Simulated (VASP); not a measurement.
# TiNCl: gap on the k-mesh against volume scale, fitted and tested on a withheld row

System: TiNCl, 2 Ti, 2 N and 2 Cl in the cell, space group Pmmn. From the study “TiNCl with r2SCAN: from relaxation to properties”.

Method: r2SCAN; plane waves and PAW (Ti_sv, N, Cl) (VASP 6.6.1). Settings shared by all rows: PAW datasets (Ti_sv, N, Cl), PAW release PBE 64, 7×6×3 k-mesh, ENCUT 520 eV, ISMEAR 0, SIGMA 0.05 eV. Semilocal functionals usually underestimate gaps. The bonds form layers, and without a dispersion term the spacing between them, and what depends on it, is unreliable. No search among competing phases was made, and a listed structure need not be the one stable at ambient conditions. All values are for a static lattice at zero temperature.

The table, with one value held back:

```csv
volume scale,gap on the k-mesh (eV)
0.94,0.8827
0.96,0.8967
0.98,0.9082
1,0.9178
1.02,0.9254
1.04,?
1.06,0.9358
```

What gap on the k-mesh should the row at volume scale = 1.04 hold? Fit a suitable law to the other rows.

**Law.** While the same band edges bound the gap, it moves smoothly with the deformation; a parabola in u = ln(V/1) holds the slope and its change. In symbols, E_g = c0 + c1 u + c2 u², with gap on the k-mesh in eV.

**Fit.** Least squares on 6 rows gives c0 = 0.917797, c1 = 0.432974 and c2 = -2.14328.

```
volume scale          u  computed      fit  computed − fit
        0.94  -0.061875    0.8827  0.88280        -0.00010
        0.96  -0.040822    0.8967  0.89655         0.00015
        0.98  -0.020203    0.9082  0.90817         0.00003
           1          0    0.9178  0.91780         0.00000
        1.02   0.019803    0.9254  0.92553        -0.00013
        1.06   0.058269    0.9358  0.93575         0.00005
```

The slope at u = 0 is 0.433 eV per unit of ln V, the volume deformation potential of the gap.

**Prediction.** At volume scale = 1.04, u = 0.039221, so the law predicts 0.93148 eV. The computed value is 0.9315 eV, within one unit of its last digit of the prediction. The row lies between fitted rows, so this is an interpolation. The miss is of the size of the rounding of the printed values.

Measured cost of this study's runs, whether or not they are used above (VASP, SCF, r2SCAN, TiNCl, 6 atoms, k-mesh 7×6×3, cutoff 520 eV): 7 runs, 2.2 to 3.8 min each, on 4 MPI ranks of AMD EPYC 7R43 (Zen 3), shared host.

[Lines on the potential files, build, host, timing and source positions are cut from VASP's logs without a mark.]

[Logs are printed without paths, hosts, clocks, repeated set-up lines and the standing remarks that a program may print on its own settings, such as how far it seeks lower states.]

[Hosts, paths, dates, database ids (printed as entryN), source tags and the programs' standing remarks are cut or masked in the printed files.]

[A measured line is paired with the nearest computed mode of its activity, which favours agreement.]

[In band tables of VASP the shares of atoms and orbitals are scaled to a sum of 1 inside the atoms' spheres.]
